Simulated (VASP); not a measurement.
# Si (Fd-3m) in VASP: a series of runs

Runs on Si. Level: PBE. Tasks: single point.

Everything below comes from runs of VASP 6.6.1. Logs are shortened: lines on timing, memory, paths and dates and some standing lists are left out, and cuts for length are marked.

**1. The undisturbed crystal**

The structure is cubic, space group Fd-3m (No. 227). Conventional cell: a = 5.470 Å, b = 5.470 Å, c = 5.470 Å, α = 90.00°, β = 90.00°, γ = 90.00°. Si (site symmetry -43m) has 4 Si at 2.37 Å as nearest neighbours.

**2. Single point, PBE (volume 19.962 Å^3 an atom, c/a of the conventional cell 1.1996)**

INCAR reads:

```
  ALGO = Normal
  EDIFF = 1E-7
  ENCUT = 520
  GGA = PE
  ISIF = 2
  ISMEAR = 0
  LASPH = T
  LCHARG = F
  LREAL = F
  LWAVE = F
  NBANDS = 11
  NELM = 60
  PREC = Accurate
  SIGMA = 0.05
```

KPOINTS reads:

```
k-points
0
Gamma
  10 10 10
```

POSCAR reads:

```
Si
1.0
    0.0000000000      2.5530296861      3.0626144115
    2.5530296861      0.0000000000      3.0626144115
    2.5530296861      2.5530296861      0.0000000000
Si
2
Direct
    0.5000000000      0.5000000000      0.5000000000
    0.7500000000      0.7500000000      0.7500000000
```

Potentials or basis: VASP PAW PBE potentials, release 64 (Si).

The run is started by

```console
$ cat potpaw_PBE.64/Si/POTCAR > POTCAR
$ mpirun -np 1 vasp_std > vasp.out
```

OUTCAR:

```text
EDIFF = 1E-7
   ENCUT = 520
   GGA = PE
   ISIF = 2
   ISMEAR = 0
   LASPH = T
   LREAL = F
   NELM = 60
   PREC = Accurate

 ion  position               nearest neighbor table
   1  0.500  0.500  0.500-   2 2.37   2 2.37   2 2.37   2 2.37
   2  0.750  0.750  0.750-   1 2.37   1 2.37   1 2.37   1 2.37

  LATTYP: Found a body centered tetragonal cell.
 ALAT       =     3.6105292072
 C/A-ratio  =     1.6964905895

  Lattice vectors:

 A1 = (  -2.5530296861,   0.0000000000,   3.0626144115)
 A2 = (   2.5530296861,   0.0000000000,   3.0626144115)
 A3 = (   0.0000000000,   2.5530296861,  -3.0626144115)

Analysis of symmetry for initial positions (statically):
=====================================================================
 Subroutine PRICEL returns:
 Original cell was already a primitive cell.

 Routine SETGRP: Setting up the symmetry group for a
 body centered tetragonal supercell.

 Subroutine GETGRP returns: Found 16 space group operations
 (whereof  8 operations were pure point group operations)
 out of a pool of 16 trial point group operations.

The static configuration has the point symmetry D_2d.
 The point group associated with its full space group is D_4h.

Analysis of symmetry for dynamics (positions and initial velocities):
=====================================================================
 Subroutine PRICEL returns:
 Original cell was already a primitive cell.

 Routine SETGRP: Setting up the symmetry group for a
 body centered tetragonal supercell.

 Subroutine GETGRP returns: Found 16 space group operations
 (whereof  8 operations were pure point group operations)
 out of a pool of 16 trial point group operations.

The dynamic configuration has the point symmetry D_2d.
 The point group associated with its full space group is D_4h.

 Subroutine INISYM returns: Found 16 space group operations
 (whereof  8 operations are pure point group operations),
 and found     1 'primitive' translations

----------------------------------------------------------------------------------------

                                     Primitive cell

  volume of cell :      39.9240

  direct lattice vectors                    reciprocal lattice vectors
     0.000000000  2.553029686  3.062614411    -0.195845745  0.195845745  0.163259207
     2.553029686  0.000000000  3.062614411     0.195845745 -0.195845745  0.163259207
     2.553029686  2.553029686  0.000000000     0.195845745  0.195845745 -0.163259207

  length of vectors
     3.987175393  3.987175393  3.610529207     0.321503779  0.321503779  0.321503779

  position of ions in fractional coordinates (direct lattice)
     0.500000000  0.500000000  0.500000000
     0.750000000  0.750000000  0.750000000

  ion indices of the primitive-cell ions
   primitive index   ion index
                 1           1
                 2           2

----------------------------------------------------------------------------------------

 KPOINTS: k-points

Automatic generation of k-mesh.
 Grid dimensions read from file:
 generate k-points for:   10   10   10

 Generating k-lattice:

  Cartesian coordinates                     Fractional coordinates (reciprocal lattice)
    -0.019584574  0.019584574  0.016325921     0.100000000 -0.000000000  0.000000000
     0.019584574 -0.019584574  0.016325921    -0.000000000  0.100000000  0.000000000
     0.019584574  0.019584574 -0.016325921     0.000000000  0.000000000  0.100000000

  Length of vectors
     0.032150378  0.032150378  0.032150378

  Shift w.r.t. Gamma in fractional coordinates (k-lattice)
     0.000000000  0.000000000  0.000000000

 Subroutine IBZKPT returns following result:
 ===========================================

 Found    102 irreducible k-points:

 Following reciprocal coordinates:
            Coordinates               Weight
  0.000000  0.000000  0.000000      1.000000
  0.100000  0.000000  0.000000      8.000000
  0.200000  0.000000  0.000000      8.000000
  0.300000  0.000000  0.000000      8.000000
  0.400000 -0.000000  0.000000      8.000000
  0.500000  0.000000  0.000000      4.000000
[... 16 lines left out ...]
  0.300000  0.300000  0.000000      2.000000
  0.400000  0.300000  0.000000      8.000000
 [... further k-points ...]
   k-points           NKPTS =    102   k-points in BZ     NKDIM =    102   number of bands    NBANDS=     11
   number of dos      NEDOS =    301   number of ions     NIONS =      2
   total plane-waves  NPLWV =  25200
   dimension x,y,z NGX =    30 NGY =   30 NGZ =   28
   dimension x,y,z NGXF=    60 NGYF=   60 NGZF=   56
   ions per type =               2
   NGX,Y,Z   is equivalent  to a cutoff of  12.51, 12.51, 12.89 a.u.
   NGXF,Y,Z  is equivalent  to a cutoff of  25.02, 25.02, 25.79 a.u.
 SYSTEM =  unknown system
   PREC   = accura    normal or accurate (medium, high low for compatibility)
   ISTART =      0    job   : 0-new  1-cont  2-samecut
   ICHARG =      2    charge: 1-file 2-atom 10-const
   ISPIN  =      1    spin polarized calculation?
   LNONCOLLINEAR =      F non collinear calculations
   LSORBIT =      F    spin-orbit coupling
   LASPH  =      T    aspherical Exc in radial PAW
   ENCUT  =  520.0 eV  38.22 Ry    6.18 a.u.   7.41  7.41  6.71*2*pi/ulx,y,z
   NELM   =     60;   NELMIN=  2; NELMDL= -5     # of ELM steps
   EDIFF  = 0.1E-06   stopping-criterion for ELM
   LREAL  =      F    real-space projection
   EDIFFG = 0.1E-05   stopping-criterion for IOM
   NSW    =      0    number of steps for IOM
   IBRION =     -1    ionic relax: 0-MD 1-quasi-New 2-CG
   NFREE  =      0    steps in history (QN), initial steepest desc. (CG)
   ISIF   =      2    stress and relaxation
   ISYM   =      2    0-nonsym 1-usesym 2-fastsym
   POTIM  = 0.5000    time-step for ionic-motion
   TEBEG  =    0.0;   TEEND  =   0.0 temperature during run
   PSTRESS=    0.0 pullay stress
   NELECT =       8.0000    total number of electrons
   NUPDOWN=      -1.0000    fix difference up-down
   EMIN   =  10.00;   EMAX   =-10.00  energy-range for DOS
   EFERMI =   0.00;   METHOD = LEGACY
   ISMEAR =     0;   SIGMA  =   0.05  broadening in eV -4-tet -1-fermi 0-gaus
   EFERMI_NEDOS =   21; number of points for ismear=-14 and -15
   IALGO  =     38    algorithm
   IMIX   =      4    mixing-type and parameters
     AMIX     =   0.40;   BMIX     =  1.00
     AMIX_MAG =   1.60;   BMIX_MAG =  1.00
  volume/ion in A,a.u.               =      19.96       134.71
  Fermi-wavevector in a.u.,A,eV,Ry     =   0.957988  1.810335 12.486629  0.917741
  Thomas-Fermi vector in A             =   2.087055
   LORBIT       =      0    0 simple, 1 ext, 2 COOP (PROOUT), +10 PAW based schemes
   GGA     = PE    functional components
   LHFCALC =     F    Hartree Fock is set to
   AEXX    =    0.0000 exact exchange contribution
   IVDW    =     0    specifies the selected vdW correction
   LEPSILON=     F    determine dielectric tensor
   LRPA    =     F    only Hartree local field effects (RPA)
 non-spin polarized calculation
 Gauss-broadening in eV      SIGMA  =   0.05
  energy-cutoff  :      520.00
  volume of cell :       39.92
 maximum number of plane-waves:      1097
 NGX is ok and might be reduce to    30
   NGX = 15   NGY = 15   NGZ = 13

 number of electron       8.0000000 magnetization

 Free energy of the ion-electron system (eV)
  ---------------------------------------------------
  ext. energy  EPLUGINS =         0.00000000
  ---------------------------------------------------
  free energy    TOTEN  =       -10.52890468 eV

  energy without entropy =      -10.52806669  energy(sigma->0) =      -10.52848568

 E-fermi :   6.2694     XC(G=0):  -9.4649

 val. band max:        6.2523533248   @ k =  -0.2000   0.1000   0.0000
 cond. band min:       6.2761474364   @ k =   0.5000   0.0000   0.4000
 fundamental gap:      0.0237941116
 Fermi energy:         6.2693886833

 k-point     1 :       0.0000    0.0000    0.0000
  band No.  band energies     occupation
      1      -6.0864      2.00000
      2       4.8545      2.00000
      3       6.4489      0.00000
      4       6.4489      0.00000
      5       8.4081      0.00000
      6       8.4081      0.00000
      7       8.5674      0.00000
      8       9.0109      0.00000
      9      12.2115      0.00000
     10      13.8864      0.00000
     11      14.4185      0.00000

 k-point     2 :       0.1000    0.0000    0.0000
  band No.  band energies     occupation
      1      -5.9529      2.00000
      2       4.3325      2.00000
      3       5.5551      2.00000
      4       6.3020      0.35589
      5       8.1392      0.00000
      6       8.7083      0.00000
      7       9.1281      0.00000
      8       9.7280      0.00000
      9      12.2113      0.00000
     10      14.3803      0.00000
     11      14.8211      0.00000

 k-point     3 :       0.2000    0.0000    0.0000
  band No.  band energies     occupation
      1      -5.5586      2.00000
      2       2.8261      2.00000
      3       4.7194      2.00000
      4       6.0438      2.00000
      5       7.5189      0.00000
      6       9.3466      0.00000
      7       9.6640      0.00000
      8      10.9602      0.00000
      9      12.9577      0.00000
     10      13.9900      0.00000
     11      15.1675      0.00000

 k-point     4 :       0.3000    0.0000    0.0000
  band No.  band energies     occupation
      1      -4.9302      2.00000
      2       1.1066      2.00000
      3       4.1997      2.00000
      4       5.8457      2.00000
      5       6.9478      0.00000
      6       9.7593      0.00000
      7       9.8725      0.00000
      8      12.3891      0.00000
      9      13.7845      0.00000
     10      14.1002      0.00000
     11      15.6513      0.00000
[... 239 lines left out ...]
 k-point    22 :      -0.2000    0.2000    0.0000
  band No.  band energies     occupation
      1      -4.5945      2.00000
      2       1.1733      2.00000
      3       2.2958      2.00000
      4       6.0541      2.00000
      5       8.9005      0.00000
      6       9.9120      0.00000
      7       9.9854      0.00000
      8      10.6183      0.00000
      9      12.6481      0.00000
     10      15.7303      0.00000
     11      16.2141      0.00000

 k-point    23 :       0.3000    0.3000    0.0000
  band No.  band energies     occupation
      1      -4.8176      2.00000
      2       0.4558      2.00000
      3       4.5647      2.00000
      4       4.5647      2.00000
      5       7.8065      0.00000
      6       8.6975      0.00000
      7      12.2807      0.00000
      8      12.2807      0.00000
      9      13.6891      0.00000
     10      16.7796      0.00000
     11      17.2307      0.00000

 k-point    24 :       0.4000    0.3000    0.0000
  band No.  band energies     occupation
      1      -4.2798      2.00000
      2      -0.3642      2.00000
      3       3.6596      2.00000
      4       4.4194      2.00000
      5       7.9823      0.00000
      6       9.0256      0.00000
      7      12.3180      0.00000
      8      13.0015      0.00000
      9      15.4497      0.00000
     10      16.9987      0.00000
     11      17.4283      0.00000

 [... further k-points ...]
[... 5 lines left out ...]
  --------------------------------------------------------------------------------------
  -------------------------------------------------------------------------------------
  Total        2.0779768      2.0779768     -3.3207213      0.0000000      0.0000000      0.0000000
  in kB       83.3906250     83.3906250   -133.2628109      0.0000000      0.0000000      0.0000000
  external PRESSURE =      11.1728130 kB  Pullay stress =       0.0000000 kB

 VOLUME and BASIS-vectors are now :
 -----------------------------------------------------------------------------
  energy-cutoff  :      520.00
  volume of cell :       39.92
      direct lattice vectors                 reciprocal lattice vectors
     0.000000000  2.553029686  3.062614411    -0.195845745  0.195845745  0.163259207
     2.553029686  0.000000000  3.062614411     0.195845745 -0.195845745  0.163259207
     2.553029686  2.553029686  0.000000000     0.195845745  0.195845745 -0.163259207

 POSITION                                       TOTAL-FORCE (eV/Angst)
 -----------------------------------------------------------------------------------
      2.55303      2.55303      3.06261        -0.000000     -0.000000      0.000000
      3.82954      3.82954      4.59392         0.000000      0.000000     -0.000000
 -----------------------------------------------------------------------------------
    total drift:                                0.000000     -0.000000     -0.000000

  FREE ENERGIE OF THE ION-ELECTRON SYSTEM (eV)
  ---------------------------------------------------
  free  energy   TOTEN  =       -10.5289046753 eV

  energy  without entropy=      -10.5280666911  energy(sigma->0) =      -10.52848568
```

Wall time 80 s (1 thread of AMD EPYC 7R13, shared host); peak memory 0.15 GiB.

What came out:

- Free energy: -10.5289 eV
- Pressure: 1.1 GPa
- Band gap on the k mesh: none (metal or under the smearing width)

Stress tensor (GPa, compression positive):
```
  8.34   0.00   0.00
  0.00   8.34   0.00
  0.00   0.00 -13.33
```

**3. Single point, PBE (volume 19.962 Å^3 an atom, c/a of the conventional cell 1.0371)**

INCAR reads:

```
SYSTEM = Si
ALGO = Normal
EDIFF = 1E-6
ENCUT = 520
GGA = PE
ISIF = 2
ISMEAR = 0
LASPH = .True.
LCHARG = .False.
LREAL = .False.
LWAVE = .False.
NBANDS = 11
NELM = 60
PREC = Accurate
SIGMA = 0.05
```

KPOINTS reads:

```
k-points
0
Gamma
  10 10 10
  0 0 0
```

POSCAR reads:

```
Si
1.0
    0.0000000000      2.6799568756      2.7793832757
    2.6799568756      0.0000000000      2.7793832757
    2.6799568756      2.6799568756      0.0000000000
Si
2
Direct
    0.5000000000      0.5000000000      0.5000000000
    0.7500000000      0.7500000000      0.7500000000
```

Potentials or basis: VASP PAW PBE potentials, release 64 (Si).

The run is started by

```console
$ cat potpaw_PBE.64/Si/POTCAR > POTCAR
$ mpirun -np 1 vasp_std > vasp.out
```

Wall time 63 s (1 thread of AMD EPYC 7R13, shared host); peak memory 0.15 GiB.

The run converged. Its results:

```yaml
Free_energy: -10.8315 eV
Pressure: 2.2 GPa
Band_gap_on_the_k_mesh: 0.38 eV, indirect (least direct gap 2.44 eV)
```

Stress tensor (GPa, compression positive):
```
 3.44  0.00  0.00
 0.00  3.44  0.00
 0.00  0.00 -0.30
```

Levels at points of the mesh, in eV from the valence-band top:
```tsv
k point	band 1	band 2	band 3	band 4	band 5	band 6	band 7	band 8
(0.00, 0.00, 0.00)	-12.07	-0.27	0.00	0.00	2.44	2.44	2.57	3.30
(0.50, 0.00, 0.00)	-9.73	-7.07	-1.47	-1.11	1.41	3.17	3.39	7.66
(0.50, 0.50, 0.00)	-8.06	-8.06	-2.76	-2.76	0.81	0.81	10.08	10.08
(0.50, 0.00, 0.50)	-7.84	-7.84	-3.04	-3.04	0.52	0.52	9.83	9.83
```

[end of part 1 of 2]
